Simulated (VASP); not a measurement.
Input of a VASP 6.6.1 run:

The input INCAR:

```
SYSTEM = SbAs
ALGO = Normal
EDIFF = 1E-6
ENCUT = 520
ISIF = 2
ISMEAR = -1
LASPH = .TRUE.
LCHARG = .TRUE.
LELF = .TRUE.
LREAL = .FALSE.
LVHAR = .TRUE.
LWAVE = .FALSE.
NBANDS = 12
NELM = 100
PREC = Accurate
SIGMA = 0.05
```

The input KPOINTS:

```
k-points
0
G
  10 10 10
  0 0 0
```

POSCAR

```
SbAs
1.0
    2.0127488605      1.1620610964      3.6123300000
   -2.0127488605      1.1620610964      3.6123300000
    0.0000000000     -2.3241221929      3.6123300000
Sb As
1 1
Direct
    0.5000000000      0.5000000000      0.5000000000
    0.0000000000      0.0000000000      0.0000000000
```

Potentials or basis: VASP PAW LDA potentials, release 64 (Sb, As).

Run with:

```console
$ cat potpaw_LDA.64/Sb/POTCAR potpaw_LDA.64/As/POTCAR > POTCAR
$ mpirun -np 1 vasp_std > vasp.out
```

(1) Predict the pressure.

(2) Predict the band gap on the k mesh.

Answers

(1) -5.2 GPa.

(2) none (metal or under the smearing width).

Timing: the LDA single point behind this (2 atoms in its input) took 30 s on one MPI rank of Intel Xeon Platinum 8488C (Sapphire Rapids). The host was shared, so the time is rough.
